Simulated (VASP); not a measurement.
# Zr2Ir: pressure against volume, fitted and tested on a withheld row

System: Zr2Ir, 4 Zr and 2 Ir in the cell, space group I4/mcm. From the study “A VASP study of Zr2Ir (LDA): structure first, properties next”.

Method: LDA; plane waves and PAW (Zr_sv, Ir) (VASP 6.6.1). Settings shared by all rows: PAW datasets (Zr_sv, Ir), PAW release LDA 64, 5×5×5 k-mesh, ENCUT 400 eV, ISMEAR 1, SIGMA 0.2 eV. Spin-orbit coupling is left out, and with elements this heavy it would split and shift bands near the Fermi level. The k-sampling is coarse for a metal, so the Fermi level, pressures and the shape of the cell carry errors. Modes at Γ alone can't show that the crystal is stable at other wave vectors. No search among competing phases was made, and a listed structure need not be the one stable at ambient conditions. All values are for a static lattice at zero temperature.

Each row is one run; the cell is scaled evenly and the fractional positions agree within 0.0002.

Computed values, one withheld:

```csv
volume (Å³/atom),pressure (GPa)
18.107,12.30
18.492,7.77
18.878,3.69
19.263,0.00
19.648,?
20.033,-6.34
20.419,-9.06
```

Q: Choose a law, fit it, and give the withheld pressure (volume = 19.648 Å³/atom).

**Law.** The bulk modulus is B = −dP/d ln V, and it changes with volume, so the pressure is fitted as a parabola in u = ln(V/19.263). In symbols, P = c0 + c1 u + c2 u², with pressure in GPa.

**Fit.** Least squares on 6 rows gives c0 = -0.009145, c1 = -176.198 and c2 = 362.639.

```csv
volume (Å³/atom),u,computed,fit,computed − fit
18.107,-0.061888,12.30,12.284,0.016
18.492,-0.040848,7.77,7.793,-0.023
18.878,-0.020189,3.69,3.696,-0.006
19.263,0,0.00,-0.009,0.009
20.033,0.039195,-6.34,-6.358,0.018
20.419,0.05828,-9.06,-9.046,-0.014
```

At V = 19.263, where u = 0, the slope gives B = −dP/d ln V = 176 GPa. The fit crosses zero pressure at u = -5.2e-5, V = 19.26 Å³/atom.

Shape and fractional positions are held, so this modulus can lie above that of a cell free to relax.

**Prediction.** At volume = 19.648 Å³/atom, u = 0.019789, so the law predicts -3.354 GPa. The computed value is -3.32 GPa, 0.034 above the prediction (1.0 % of it). The row lies between fitted rows, so this is an interpolation. The miss is 2.2 times the rms residual of the fit, 0.015.

Wall times in the study that this comes from, which may hold more runs than are used here (VASP, SCF, LDA, Zr2Ir, 6 atoms, k-mesh 5×5×5, cutoff 400 eV): 7 runs, 16 to 17 s each, on 4 MPI ranks of AMD EPYC 7R43 (Zen 3), shared host.

[Lines on the potential files, build, host, timing and source positions are cut from VASP's logs without a mark.]

[Logs are printed without paths, hosts, clocks, repeated set-up lines and the standing remarks that a program may print on its own settings, such as how far it seeks lower states.]

[Hosts, paths, dates, database ids (printed as entryN), source tags and the programs' standing remarks are cut or masked in the printed files.]

[A measured line is paired with the nearest computed mode of its activity, which favours agreement.]

[In band tables of VASP the shares of atoms and orbitals are scaled to a sum of 1 inside the atoms' spheres.]
